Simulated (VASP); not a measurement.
# Ca3SbP (Pm-3m) in VASP: single point with PBEsol

Aim: the single point of Ca3SbP with PBEsol.

Everything below comes from runs of VASP 6.6.1. Logs are shortened: lines on timing, memory, paths and dates and some standing lists are left out, and cuts for length are marked.

## (1) The cell of the first run

It takes space group Pm-3m (No. 221, cubic). The conventional cell has a = 5.382 Å, b = 5.382 Å, c = 5.382 Å, α = 90.00°, β = 90.00°, γ = 90.00°. Ca (site symmetry 4/mmm) has 2 P at 2.69 Å within 3.5 Å. Within 5.0 Å of Sb (site symmetry m-3m) lie 12 Ca at 3.81 Å and 8 P at 4.66 Å. Within 3.5 Å of P (site symmetry m-3m) lie 6 Ca at 2.69 Å.

## (2) Single point, PBEsol

Contents of INCAR:

```
ALGO = Normal
EDIFF = 1E-6
ENCUT = 500
GGA = PS
GGA_COMPAT = F
ISIF = 2
ISMEAR = -1
LASPH = T
LCHARG = F
LREAL = F
LWAVE = F
NBANDS = 28
NELM = 120
PREC = Accurate
SIGMA = 0.1
```

Contents of KPOINTS:

```
k-points
0
Gamma
  3 3 3
```

Contents of POSCAR:

```
Ca3SbP
1.0
    5.3824440000      0.0000000000      0.0000000000
    0.0000000000      5.3824440000      0.0000000000
    0.0000000000      0.0000000000      5.3824440000
Ca Sb P
3 1 1
Direct
    0.0000000000      0.5000000000      0.5000000000
    0.5000000000      0.0000000000      0.5000000000
    0.5000000000      0.5000000000      0.0000000000
    0.0000000000      0.0000000000      0.0000000000
    0.5000000000      0.5000000000      0.5000000000
```

Potentials or basis: VASP PAW PBE potentials, release 64 (Ca_sv, Sb, P).

Launch:

```
$ cat potpaw_PBE.64/Ca_sv/POTCAR potpaw_PBE.64/Sb/POTCAR potpaw_PBE.64/P/POTCAR > POTCAR
$ mpirun -np 1 vasp_std > vasp.out
```

OUTCAR:

```text
EDIFF = 1E-6
   ENCUT = 500
   GGA = PS
   ISIF = 2
   ISMEAR = -1
   LASPH = T
   LREAL = F
   NELM = 120
   PREC = Accurate

 ion  position               nearest neighbor table
   1  0.000  0.500  0.500-   5 2.69   5 2.69
   2  0.500  0.000  0.500-   5 2.69   5 2.69
   3  0.500  0.500  0.000-   5 2.69   5 2.69
   4  0.000  0.000  0.000-
   5  0.500  0.500  0.500-   1 2.69   2 2.69   3 2.69   3 2.69   2 2.69   1 2.69

  LATTYP: Found a simple cubic cell.
 ALAT       =     5.3824440000

  Lattice vectors:

 A1 = (   5.3824440000,   0.0000000000,   0.0000000000)
 A2 = (   0.0000000000,   5.3824440000,   0.0000000000)
 A3 = (   0.0000000000,   0.0000000000,   5.3824440000)

Analysis of symmetry for initial positions (statically):
=====================================================================
 Subroutine PRICEL returns:
 Original cell was already a primitive cell.

 Routine SETGRP: Setting up the symmetry group for a
 simple cubic supercell.

 Subroutine GETGRP returns: Found 48 space group operations
 (whereof 48 operations were pure point group operations)
 out of a pool of 48 trial point group operations.

The static configuration has the point symmetry O_h .

Analysis of symmetry for dynamics (positions and initial velocities):
=====================================================================
 Subroutine PRICEL returns:
 Original cell was already a primitive cell.

 Routine SETGRP: Setting up the symmetry group for a
 simple cubic supercell.

 Subroutine GETGRP returns: Found 48 space group operations
 (whereof 48 operations were pure point group operations)
 out of a pool of 48 trial point group operations.

The dynamic configuration has the point symmetry O_h .

 Subroutine INISYM returns: Found 48 space group operations
 (whereof 48 operations are pure point group operations),
 and found     1 'primitive' translations

----------------------------------------------------------------------------------------

                                     Primitive cell

  volume of cell :     155.9332

  direct lattice vectors                    reciprocal lattice vectors
     5.382444000  0.000000000  0.000000000     0.185789207  0.000000000  0.000000000
     0.000000000  5.382444000  0.000000000     0.000000000  0.185789207  0.000000000
     0.000000000  0.000000000  5.382444000     0.000000000  0.000000000  0.185789207

  length of vectors
     5.382444000  5.382444000  5.382444000     0.185789207  0.185789207  0.185789207

  position of ions in fractional coordinates (direct lattice)
     0.000000000  0.500000000  0.500000000
     0.500000000  0.000000000  0.500000000
     0.500000000  0.500000000  0.000000000
     0.000000000  0.000000000  0.000000000
     0.500000000  0.500000000  0.500000000

  ion indices of the primitive-cell ions
   primitive index   ion index
                 1           1
                 2           2
                 3           3
                 4           4
                 5           5

----------------------------------------------------------------------------------------

 KPOINTS: k-points

Automatic generation of k-mesh.
 Grid dimensions read from file:
 generate k-points for:    3    3    3

 Generating k-lattice:

  Cartesian coordinates                     Fractional coordinates (reciprocal lattice)
     0.061929736  0.000000000  0.000000000     0.333333333  0.000000000  0.000000000
     0.000000000  0.061929736  0.000000000     0.000000000  0.333333333  0.000000000
     0.000000000  0.000000000  0.061929736     0.000000000  0.000000000  0.333333333

  Length of vectors
     0.061929736  0.061929736  0.061929736

  Shift w.r.t. Gamma in fractional coordinates (k-lattice)
     0.000000000  0.000000000  0.000000000

 Subroutine IBZKPT returns following result:
 ===========================================

 Found      4 irreducible k-points:

 Following reciprocal coordinates:
            Coordinates               Weight
  0.000000  0.000000  0.000000      1.000000
  0.333333  0.000000  0.000000      6.000000
  0.333333  0.333333  0.000000     12.000000
  0.333333  0.333333  0.333333      8.000000
   k-points           NKPTS =      4   k-points in BZ     NKDIM =      4   number of bands    NBANDS=     28
   number of dos      NEDOS =    301   number of ions     NIONS =      5
   total plane-waves  NPLWV =  64000
   dimension x,y,z NGX =    40 NGY =   40 NGZ =   40
   dimension x,y,z NGXF=    80 NGYF=   80 NGZF=   80
   ions per type =               3   1   1
   NGX,Y,Z   is equivalent  to a cutoff of  12.35, 12.35, 12.35 a.u.
   NGXF,Y,Z  is equivalent  to a cutoff of  24.71, 24.71, 24.71 a.u.
 SYSTEM =  unknown system
   PREC   = accura    normal or accurate (medium, high low for compatibility)
   ISTART =      0    job   : 0-new  1-cont  2-samecut
   ICHARG =      2    charge: 1-file 2-atom 10-const
   ISPIN  =      1    spin polarized calculation?
   LNONCOLLINEAR =      F non collinear calculations
   LSORBIT =      F    spin-orbit coupling
   LASPH  =      T    aspherical Exc in radial PAW
   ENCUT  =  500.0 eV  36.75 Ry    6.06 a.u.   9.81  9.81  9.81*2*pi/ulx,y,z
   NELM   =    120;   NELMIN=  2; NELMDL= -5     # of ELM steps
   EDIFF  = 0.1E-05   stopping-criterion for ELM
   LREAL  =      F    real-space projection
   EDIFFG = 0.1E-04   stopping-criterion for IOM
   NSW    =      0    number of steps for IOM
   IBRION =     -1    ionic relax: 0-MD 1-quasi-New 2-CG
   NFREE  =      0    steps in history (QN), initial steepest desc. (CG)
   ISIF   =      2    stress and relaxation
   ISYM   =      2    0-nonsym 1-usesym 2-fastsym
   POTIM  = 0.5000    time-step for ionic-motion
   TEBEG  =    0.0;   TEEND  =   0.0 temperature during run
   PSTRESS=    0.0 pullay stress
   NELECT =      40.0000    total number of electrons
   NUPDOWN=      -1.0000    fix difference up-down
   EMIN   =  10.00;   EMAX   =-10.00  energy-range for DOS
   EFERMI =   0.00;   METHOD = LEGACY
   ISMEAR =    -1;   SIGMA  =   0.10  broadening in eV -4-tet -1-fermi 0-gaus
   EFERMI_NEDOS =   21; number of points for ismear=-14 and -15
   IALGO  =     38    algorithm
   IMIX   =      4    mixing-type and parameters
     AMIX     =   0.40;   BMIX     =  1.00
     AMIX_MAG =   1.60;   BMIX_MAG =  1.00
  volume/ion in A,a.u.               =      31.19       210.46
  Fermi-wavevector in a.u.,A,eV,Ry     =   1.040196  1.965686 14.721617  1.082008
  Thomas-Fermi vector in A             =   2.174761
   LORBIT       =      0    0 simple, 1 ext, 2 COOP (PROOUT), +10 PAW based schemes
   GGA     = PS    functional components
   LHFCALC =     F    Hartree Fock is set to
   AEXX    =    0.0000 exact exchange contribution
   IVDW    =     0    specifies the selected vdW correction
   LEPSILON=     F    determine dielectric tensor
   LRPA    =     F    only Hartree local field effects (RPA)
 non-spin polarized calculation
  energy-cutoff  :      500.00
  volume of cell :      155.93
 maximum number of plane-waves:      3972
 NGX is ok and might be reduce to    40
   NGX = 19   NGY = 19   NGZ = 19

 number of electron      39.9999994 magnetization

 Free energy of the ion-electron system (eV)
  ---------------------------------------------------
  ext. energy  EPLUGINS =         0.00000000
  ---------------------------------------------------
  free energy    TOTEN  =       -21.59464458 eV

  energy without entropy =      -21.58575280  energy(sigma->0) =      -21.59019869

 E-fermi :   3.6279     XC(G=0):  -8.6856

 val. band max:        3.3305980156   @ k =   0.0000   0.0000   0.0000
 cond. band min:       3.9107152086   @ k =   0.0000   0.0000   0.0000
 fundamental gap:      0.5801171930
 Fermi energy:         3.6279018186

 k-point     1 :       0.0000    0.0000    0.0000
  band No.  band energies     occupation
      1     -37.6615      2.00000
      2     -37.6386      2.00000
      3     -37.6386      2.00000
      4     -18.8409      2.00000
      5     -18.8409      2.00000
      6     -18.8409      2.00000
      7     -18.7759      2.00000
      8     -18.7759      2.00000
      9     -18.7759      2.00000
     10     -18.6741      2.00000
     11     -18.6741      2.00000
     12     -18.6741      2.00000
     13      -6.5808      2.00000
     14      -4.7942      2.00000
     15       1.4943      2.00000
     16       1.4943      2.00000
     17       1.4943      2.00000
     18       3.3306      1.90268
     19       3.3306      1.90268
     20       3.3306      1.90268
     21       3.9107      0.11165
     22       3.9390      0.08531
     23       3.9390      0.08531
     24       4.3153      0.00207
     25       4.3153      0.00207
     26       4.3153      0.00207
     27       6.8296      0.00000
     28       6.8297      0.00000

 k-point     2 :       0.3333    0.0000    0.0000
  band No.  band energies     occupation
      1     -37.6566      2.00000
      2     -37.6434      2.00000
      3     -37.6386      2.00000
      4     -18.8229      2.00000
      5     -18.8229      2.00000
      6     -18.8158      2.00000
      7     -18.7825      2.00000
      8     -18.7825      2.00000
      9     -18.7773      2.00000
     10     -18.7127      2.00000
     11     -18.6855      2.00000
     12     -18.6855      2.00000
     13      -6.3281      2.00000
     14      -4.7494      2.00000
     15       0.6953      2.00000
     16       1.3910      2.00000
     17       1.5639      2.00000
     18       1.5639      2.00000
     19       2.5345      1.99996
     20       2.5345      1.99996
     21       4.5007      0.00032
     22       4.5252      0.00025
     23       4.6541      0.00007
     24       5.5889      0.00000
     25       5.5889      0.00000
     26       5.8751      0.00000
     27       6.4032      0.00000
     28       6.8492      0.00000

 k-point     3 :       0.3333    0.3333    0.0000
  band No.  band energies     occupation
      1     -37.6526      2.00000
      2     -37.6442      2.00000
      3     -37.6416      2.00000
      4     -18.8392      2.00000
      5     -18.8089      2.00000
      6     -18.8049      2.00000
      7     -18.7953      2.00000
      8     -18.7843      2.00000
      9     -18.7657      2.00000
     10     -18.7466      2.00000
     11     -18.7019      2.00000
     12     -18.6531      2.00000
     13      -6.0875      2.00000
     14      -4.6777      2.00000
     15       0.2174      2.00000
     16       0.4379      2.00000
     17       1.4935      2.00000
     18       1.7537      2.00000
     19       2.2557      2.00000
     20       2.4237      1.99999
     21       4.8227      0.00001
     22       4.9581      0.00000
     23       5.2602      0.00000
     24       5.2652      0.00000
     25       5.8969      0.00000
     26       6.0919      0.00000
     27       6.7221      0.00000
     28       6.8752      0.00000

 k-point     4 :       0.3333    0.3333    0.3333
  band No.  band energies     occupation
      1     -37.6499      2.00000
      2     -37.6442      2.00000
      3     -37.6442      2.00000
      4     -18.8684      2.00000
      5     -18.8296      2.00000
      6     -18.8296      2.00000
      7     -18.8246      2.00000
      8     -18.7505      2.00000
      9     -18.7505      2.00000
     10     -18.7436      2.00000
     11     -18.6563      2.00000
     12     -18.6563      2.00000
     13      -5.8489      2.00000
     14      -4.6265      2.00000
     15       0.3213      2.00000
     16       0.3770      2.00000
     17       0.3770      2.00000
     18       1.8951      2.00000
     19       1.8951      2.00000
     20       1.9711      2.00000
     21       5.2571      0.00000
     22       5.3629      0.00000
     23       5.3629      0.00000
     24       5.6976      0.00000
     25       6.0054      0.00000
     26       6.0054      0.00000
     27       6.5478      0.00000
     28       6.8988      0.00000

------------------------ aborting loop because EDIFF is reached ----------------------------------------

  FORCE on cell =-STRESS in cart. coord.  units (eV):
  Direction    XX          YY          ZZ          XY          YZ          ZX
  --------------------------------------------------------------------------------------
  -------------------------------------------------------------------------------------
  Total       -1.1681909     -1.1681909     -1.1681909     -0.0000000     -0.0000000     -0.0000000
  in kB      -12.0028909    -12.0028909    -12.0028909     -0.0000000     -0.0000000     -0.0000000
  external PRESSURE =     -12.0028909 kB  Pullay stress =       0.0000000 kB

 VOLUME and BASIS-vectors are now :
 -----------------------------------------------------------------------------
  energy-cutoff  :      500.00
  volume of cell :      155.93
      direct lattice vectors                 reciprocal lattice vectors
     5.382444000  0.000000000  0.000000000     0.185789207  0.000000000  0.000000000
     0.000000000  5.382444000  0.000000000     0.000000000  0.185789207  0.000000000
     0.000000000  0.000000000  5.382444000     0.000000000  0.000000000  0.185789207

 POSITION                                       TOTAL-FORCE (eV/Angst)
 -----------------------------------------------------------------------------------
      0.00000      2.69122      2.69122         0.000000      0.000000      0.000000
      2.69122      0.00000      2.69122         0.000000      0.000000      0.000000
      2.69122      2.69122      0.00000         0.000000      0.000000      0.000000
      0.00000      0.00000      0.00000         0.000000      0.000000      0.000000
      2.69122      2.69122      2.69122         0.000000      0.000000      0.000000
 -----------------------------------------------------------------------------------
    total drift:                               -0.000000     -0.000000     -0.000000

  FREE ENERGIE OF THE ION-ELECTRON SYSTEM (eV)
  ---------------------------------------------------
  free  energy   TOTEN  =       -21.5946445760 eV

  energy  without entropy=      -21.5857528015  energy(sigma->0) =      -21.59019869
```

Run time: 51 s. Hardware: 1 thread of Intel Xeon 8259CL, shared host; peak memory 0.24 GiB.

What came out:

```yaml
Free_energy: -21.5946 eV
Pressure: -1.2 GPa
Band_gap_on_the_k_mesh: 0.58 eV, direct
```

Caveat: the PAW data sets were made with another functional, which shifts forces and pressure a little; spin-orbit coupling is left out, which moves the levels of the heavy elements. As with any semilocal functional, this PBEsol gap is likely too small.
